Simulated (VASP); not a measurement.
Crystal: LaBi.

```
La Bi
1.0
     0.00000    3.28250    3.28250
     3.28250    0.00000    3.28250
     3.28250    3.28250    0.00000
La Bi
1 1
Direct
  0.00000 0.00000 0.00000
  0.50000 0.50000 0.50000
```

- Program: VASP 6.6.1
- Task: relaxation of cell and atoms
- Functional: r2SCAN
- Potentials or basis: VASP PAW PBE potentials, release 64 (La, Bi_d)
- Cutoff: 600 eV
- k mesh: 10 × 10 × 10
- Occupations: methfessel-paxton, width 0.1 eV
- Spin: no spin polarisation

At the start: pressure 2.4 GPa; volume 35.37 Å³/atom.

Where does the relaxation end?

Over 3 steps the energy falls by 10.6 meV/atom and the volume is 36.89 Å³/atom (+4.3 %); space group Fm-3m (No. 225, to 0.05 Å).

Step by step:
| step | energy change (eV) | largest force (eV/Å) | pressure (GPa) | volume (Å³) |
| --- | --- | --- | --- | --- |
| 1 | 0.0000 | 0.0000 | 2.36 | 70.74 |
| 2 | -0.0089 | 0.0000 | -1.65 | 76.21 |
| 3 | -0.0213 | 0.0000 | 0.00 | 73.77 |

Final structure:
```
La Bi
1.0
     0.00000    3.32881    3.32881
     3.32881    0.00000    3.32881
     3.32881    3.32881    0.00000
La Bi
1 1
Direct
  0.00000 0.00000 0.00000
  0.50000 0.50000 0.50000
```

Caveat: the PAW data sets were made with another functional, which shifts forces and pressure a little.

Time and hardware: the r2SCAN cell relaxation behind this (2 atoms in its input) needed 8.7 min on one MPI rank of Intel Xeon 6975P-C (Granite Rapids). The command was `mpirun -np 1 vasp_std > vasp.out`. The host was shared with other jobs.
